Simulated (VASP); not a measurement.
# ScCu (Pm-3m) in VASP: single point with PBEsol

Aim: the single point of ScCu with PBEsol.

Everything below comes from runs of VASP 6.6.1. Logs are shortened: lines on timing, memory, paths and dates and some standing lists are left out, and cuts for length are marked.

### 1 The cell of the first run

The structure is cubic, space group Pm-3m (No. 221). The conventional cell has a = 3.120 Å, b = 3.120 Å, c = 3.120 Å, α = 90.00°, β = 90.00°, γ = 90.00°. Within 3.6 Å of Sc (site symmetry m-3m) lie 8 Cu at 2.70 Å and 6 Sc at 3.12 Å. Cu (site symmetry m-3m) has 8 Sc at 2.70 Å and 6 Cu at 3.12 Å within 3.6 Å.

### 2 Single point, PBEsol

INCAR

```
SYSTEM = ScCu
PREC = Accurate ; ENCUT = 700
EDIFF = 1E-6 ; ISMEAR = -1
SIGMA = 0.1 ; LREAL = .FALSE.
LASPH = .TRUE. ; NELM = 120
ALGO = Normal ; ISIF = 2
LWAVE = .FALSE. ; LCHARG = .TRUE.
GGA = PS ; LELF = .TRUE.
LVHAR = .TRUE. ; NBANDS = 22
GGA_COMPAT = .FALSE.
```

KPOINTS

```
Automatic mesh
0
G
  14 14 14
  0 0 0
```

POSCAR

```
ScCu
1.0
    3.1197962839      0.0000000000      0.0000000000
    0.0000000000      3.1197962839      0.0000000000
    0.0000000000      0.0000000000      3.1197962839
Sc Cu
1 1
Direct
    0.5000000000      0.5000000000      0.5000000000
    0.0000000000      0.0000000000      0.0000000000
```

Potentials or basis: VASP PAW PBE potentials, release 64 (Sc_sv, Cu_sv_GW).

Launch:

```
$ cat potpaw_PBE.64/Sc_sv/POTCAR potpaw_PBE.64/Cu_sv_GW/POTCAR > POTCAR
$ mpirun -np 1 vasp_std > vasp.out
```

OUTCAR:

```text
SYSTEM = ScCu
   PREC = Accurate
   ENCUT = 700
   EDIFF = 1E-6
   ISMEAR = -1
   LREAL = .FALSE.
   LASPH = .TRUE.
   NELM = 120
   ISIF = 2
   GGA = PS

 ion  position               nearest neighbor table
   1  0.500  0.500  0.500-   2 2.70   2 2.70   2 2.70   2 2.70   2 2.70   2 2.70   2 2.70   2 2.70

   2  0.000  0.000  0.000-   1 2.70   1 2.70   1 2.70   1 2.70   1 2.70   1 2.70   1 2.70   1 2.70

  LATTYP: Found a simple cubic cell.
 ALAT       =     3.1197962839

  Lattice vectors:

 A1 = (   3.1197962839,   0.0000000000,   0.0000000000)
 A2 = (   0.0000000000,   3.1197962839,   0.0000000000)
 A3 = (   0.0000000000,   0.0000000000,   3.1197962839)

Analysis of symmetry for initial positions (statically):
=====================================================================
 Subroutine PRICEL returns:
 Original cell was already a primitive cell.

 Routine SETGRP: Setting up the symmetry group for a
 simple cubic supercell.

 Subroutine GETGRP returns: Found 48 space group operations
 (whereof 48 operations were pure point group operations)
 out of a pool of 48 trial point group operations.

The static configuration has the point symmetry O_h .

Analysis of symmetry for dynamics (positions and initial velocities):
=====================================================================
 Subroutine PRICEL returns:
 Original cell was already a primitive cell.

 Routine SETGRP: Setting up the symmetry group for a
 simple cubic supercell.

 Subroutine GETGRP returns: Found 48 space group operations
 (whereof 48 operations were pure point group operations)
 out of a pool of 48 trial point group operations.

The dynamic configuration has the point symmetry O_h .

 Subroutine INISYM returns: Found 48 space group operations
 (whereof 48 operations are pure point group operations),
 and found     1 'primitive' translations

----------------------------------------------------------------------------------------

                                     Primitive cell

  volume of cell :      30.3654

  direct lattice vectors                    reciprocal lattice vectors
     3.119796284  0.000000000  0.000000000     0.320533749  0.000000000  0.000000000
     0.000000000  3.119796284  0.000000000     0.000000000  0.320533749  0.000000000
     0.000000000  0.000000000  3.119796284     0.000000000  0.000000000  0.320533749

  length of vectors
     3.119796284  3.119796284  3.119796284     0.320533749  0.320533749  0.320533749

  position of ions in fractional coordinates (direct lattice)
     0.500000000  0.500000000  0.500000000
     0.000000000  0.000000000  0.000000000

  ion indices of the primitive-cell ions
   primitive index   ion index
                 1           1
                 2           2

----------------------------------------------------------------------------------------

 KPOINTS: Automatic mesh

Automatic generation of k-mesh.
 Grid dimensions read from file:
 generate k-points for:   14   14   14

 Generating k-lattice:

  Cartesian coordinates                     Fractional coordinates (reciprocal lattice)
     0.022895268  0.000000000  0.000000000     0.071428571  0.000000000  0.000000000
     0.000000000  0.022895268  0.000000000     0.000000000  0.071428571  0.000000000
     0.000000000  0.000000000  0.022895268     0.000000000  0.000000000  0.071428571

  Length of vectors
     0.022895268  0.022895268  0.022895268

  Shift w.r.t. Gamma in fractional coordinates (k-lattice)
     0.000000000  0.000000000  0.000000000

 Subroutine IBZKPT returns following result:
 ===========================================

 Found    120 irreducible k-points:

 Following reciprocal coordinates:
            Coordinates               Weight
  0.000000  0.000000  0.000000      1.000000
  0.071429  0.000000  0.000000      6.000000
  0.142857  0.000000  0.000000      6.000000
  0.214286  0.000000  0.000000      6.000000
  0.285714  0.000000  0.000000      6.000000
  0.357143  0.000000  0.000000      6.000000
[... 16 lines left out ...]
  0.285714  0.214286  0.000000     24.000000
  0.357143  0.214286  0.000000     24.000000
 [... further k-points ...]
   k-points           NKPTS =    120   k-points in BZ     NKDIM =    120   number of bands    NBANDS=     22
   number of dos      NEDOS =    301   number of ions     NIONS =      2
   total plane-waves  NPLWV =  21952
   dimension x,y,z NGX =    28 NGY =   28 NGZ =   28
   dimension x,y,z NGXF=    56 NGYF=   56 NGZF=   56
   ions per type =               1   1
   NGX,Y,Z   is equivalent  to a cutoff of  14.92, 14.92, 14.92 a.u.
   NGXF,Y,Z  is equivalent  to a cutoff of  29.84, 29.84, 29.84 a.u.
 SYSTEM =  ScCu
   PREC   = accura    normal or accurate (medium, high low for compatibility)
   ISTART =      0    job   : 0-new  1-cont  2-samecut
   ICHARG =      2    charge: 1-file 2-atom 10-const
   ISPIN  =      1    spin polarized calculation?
   LNONCOLLINEAR =      F non collinear calculations
   LSORBIT =      F    spin-orbit coupling
   LASPH  =      T    aspherical Exc in radial PAW
   ENCUT  =  700.0 eV  51.45 Ry    7.17 a.u.   6.73  6.73  6.73*2*pi/ulx,y,z
   NELM   =    120;   NELMIN=  2; NELMDL= -5     # of ELM steps
   EDIFF  = 0.1E-05   stopping-criterion for ELM
   LREAL  =      F    real-space projection
   EDIFFG = 0.1E-04   stopping-criterion for IOM
   NSW    =      0    number of steps for IOM
   IBRION =     -1    ionic relax: 0-MD 1-quasi-New 2-CG
   NFREE  =      0    steps in history (QN), initial steepest desc. (CG)
   ISIF   =      2    stress and relaxation
   ISYM   =      2    0-nonsym 1-usesym 2-fastsym
   POTIM  = 0.5000    time-step for ionic-motion
   TEBEG  =    0.0;   TEEND  =   0.0 temperature during run
   PSTRESS=    0.0 pullay stress
   NELECT =      30.0000    total number of electrons
   NUPDOWN=      -1.0000    fix difference up-down
   EMIN   =  10.00;   EMAX   =-10.00  energy-range for DOS
   EFERMI =   0.00;   METHOD = LEGACY
   ISMEAR =    -1;   SIGMA  =   0.10  broadening in eV -4-tet -1-fermi 0-gaus
   EFERMI_NEDOS =   21; number of points for ismear=-14 and -15
   IALGO  =     38    algorithm
   IMIX   =      4    mixing-type and parameters
     AMIX     =   0.40;   BMIX     =  1.00
     AMIX_MAG =   1.60;   BMIX_MAG =  1.00
  volume/ion in A,a.u.               =      15.18       102.46
  Fermi-wavevector in a.u.,A,eV,Ry     =   1.630506  3.081209 36.171757  2.658549
  Thomas-Fermi vector in A             =   2.722796
   LORBIT       =      0    0 simple, 1 ext, 2 COOP (PROOUT), +10 PAW based schemes
   GGA     = PS    functional components
   LHFCALC =     F    Hartree Fock is set to
   AEXX    =    0.0000 exact exchange contribution
   IVDW    =     0    specifies the selected vdW correction
   LEPSILON=     F    determine dielectric tensor
   LRPA    =     F    only Hartree local field effects (RPA)
 non-spin polarized calculation
  energy-cutoff  :      700.00
  volume of cell :       30.37
 maximum number of plane-waves:      1328
 NGX is ok and might be reduce to    28
   NGX = 13   NGY = 13   NGZ = 13

 number of electron      29.9999986 magnetization

 Free energy of the ion-electron system (eV)
  ---------------------------------------------------
  ext. energy  EPLUGINS =         0.00000000
  ---------------------------------------------------
  free energy    TOTEN  =       -11.46714171 eV

  energy without entropy =      -11.42166236  energy(sigma->0) =      -11.44440203

 E-fermi :   6.4841     XC(G=0): -12.1518

 val. band max:        6.4823956973   @ k =   0.2857   0.2143   0.0000
 cond. band min:       6.4893440245   @ k =   0.2857   0.2857   0.0714
 fundamental gap:      0.0069483272
 Fermi energy:         6.4841144296

 k-point     1 :       0.0000    0.0000    0.0000
  band No.  band energies     occupation
      1    -106.4879      2.00000
      2     -64.0062      2.00000
      3     -64.0062      2.00000
      4     -64.0062      2.00000
      5     -42.6333      2.00000
      6     -21.2174      2.00000
[... 14 lines left out ...]
     21      13.9519      0.00000
     22      13.9519      0.00000

 k-point     2 :       0.0714    0.0000    0.0000
  band No.  band energies     occupation
      1    -106.4875      2.00000
      2     -64.0061      2.00000
      3     -64.0058      2.00000
      4     -64.0058      2.00000
      5     -42.6314      2.00000
      6     -21.2365      2.00000
[... 14 lines left out ...]
     21      14.2178      0.00000
     22      14.2178      0.00000

 k-point     3 :       0.1429    0.0000    0.0000
  band No.  band energies     occupation
      1    -106.4874      2.00000
      2     -64.0065      2.00000
      3     -64.0057      2.00000
      4     -64.0057      2.00000
      5     -42.6260      2.00000
      6     -21.2896      2.00000
[... 14 lines left out ...]
     21      14.8975      0.00000
     22      14.8975      0.00000

 k-point     4 :       0.2143    0.0000    0.0000
  band No.  band energies     occupation
      1    -106.4874      2.00000
      2     -64.0075      2.00000
      3     -64.0057      2.00000
      4     -64.0057      2.00000
      5     -42.6181      2.00000
      6     -21.3656      2.00000
[... 14 lines left out ...]
     21      15.8166      0.00000
     22      15.8166      0.00000

 k-point     5 :       0.2857    0.0000    0.0000
  band No.  band energies     occupation
      1    -106.4872      2.00000
      2     -64.0084      2.00000
      3     -64.0055      2.00000
      4     -64.0055      2.00000
      5     -42.6094      2.00000
      6     -21.4487      2.00000
[... 417 lines left out ...]
 k-point    22 :       0.2143    0.2143    0.0000
  band No.  band energies     occupation
      1    -106.4872      2.00000
      2     -64.0073      2.00000
      3     -64.0070      2.00000
      4     -64.0055      2.00000
      5     -42.6034      2.00000
      6     -21.3570      2.00000
[... 14 lines left out ...]
     21      13.9577      0.00000
     22      17.0204      0.00000

 k-point    23 :       0.2857    0.2143    0.0000
  band No.  band energies     occupation
      1    -106.4871      2.00000
      2     -64.0082      2.00000
      3     -64.0071      2.00000
      4     -64.0053      2.00000
      5     -42.5950      2.00000
      6     -21.4299      2.00000
[... 14 lines left out ...]
     21      14.3348      0.00000
     22      17.7787      0.00000

 k-point    24 :       0.3571    0.2143    0.0000
  band No.  band energies     occupation
      1    -106.4868      2.00000
      2     -64.0088      2.00000
      3     -64.0069      2.00000
      4     -64.0051      2.00000
      5     -42.5873      2.00000
      6     -21.5010      2.00000
[... 14 lines left out ...]
     21      14.9656      0.00000
     22      18.5078      0.00000

 [... further k-points ...]

------------------------ aborting loop because EDIFF is reached ----------------------------------------

  FORCE on cell =-STRESS in cart. coord.  units (eV):
  Direction    XX          YY          ZZ          XY          YZ          ZX
  --------------------------------------------------------------------------------------
  -------------------------------------------------------------------------------------
  Total        1.6358430      1.6358430      1.6358430      0.0000000      0.0000000     -0.0000000
  in kB       86.3124618     86.3124618     86.3124618      0.0000000      0.0000000     -0.0000000
  external PRESSURE =      86.3124618 kB  Pullay stress =       0.0000000 kB

 VOLUME and BASIS-vectors are now :
 -----------------------------------------------------------------------------
  energy-cutoff  :      700.00
  volume of cell :       30.37
      direct lattice vectors                 reciprocal lattice vectors
     3.119796284  0.000000000  0.000000000     0.320533749  0.000000000  0.000000000
     0.000000000  3.119796284  0.000000000     0.000000000  0.320533749  0.000000000
     0.000000000  0.000000000  3.119796284     0.000000000  0.000000000  0.320533749

 POSITION                                       TOTAL-FORCE (eV/Angst)
 -----------------------------------------------------------------------------------
      1.55990      1.55990      1.55990         0.000000      0.000000      0.000000
      0.00000      0.00000      0.00000         0.000000      0.000000      0.000000
 -----------------------------------------------------------------------------------
    total drift:                               -0.000000      0.000000      0.000000

  FREE ENERGIE OF THE ION-ELECTRON SYSTEM (eV)
  ---------------------------------------------------
  free  energy   TOTEN  =       -11.4671417113 eV

  energy  without entropy=      -11.4216623586  energy(sigma->0) =      -11.44440203
```

It took 57 s on 1 thread of Intel Xeon 6975P-C (Granite Rapids), shared host; peak memory 0.29 GiB.

What came out:

| Quantity | Value |
| --- | --- |
| Free energy | -11.4671 eV |
| Pressure | 8.6 GPa |
| Band gap on the k mesh | zero (bands 15 and 16 overlap by 2.37 eV) |

Levels at points of the mesh, in eV from the Fermi level:
| k point | band 11 | band 12 | band 13 | band 14 | band 15 | band 16 | band 17 | band 18 | band 19 | band 20 |
| --- | --- | --- | --- | --- | --- | --- | --- | --- | --- | --- |
| (0.00, 0.00, 0.00) | -4.36 | -3.28 | -3.28 | -3.28 | 0.58 | 0.58 | 3.70 | 3.70 | 3.70 | 7.47 |
| (0.50, 0.00, 0.00) | -3.56 | -3.39 | -3.39 | -3.15 | -2.13 | 0.22 | 1.53 | 1.53 | 3.57 | 4.95 |
| (0.50, 0.50, 0.00) | -3.69 | -3.69 | -2.86 | -1.91 | 0.24 | 0.24 | 1.07 | 2.93 | 2.93 | 4.47 |
| (0.50, 0.50, 0.50) | -3.79 | -2.84 | -2.84 | -1.79 | -1.79 | -1.79 | 3.69 | 4.55 | 4.55 | 7.13 |

Caveat: the cell stands under pressure; the PAW data sets were made with another functional, which shifts forces and pressure a little.
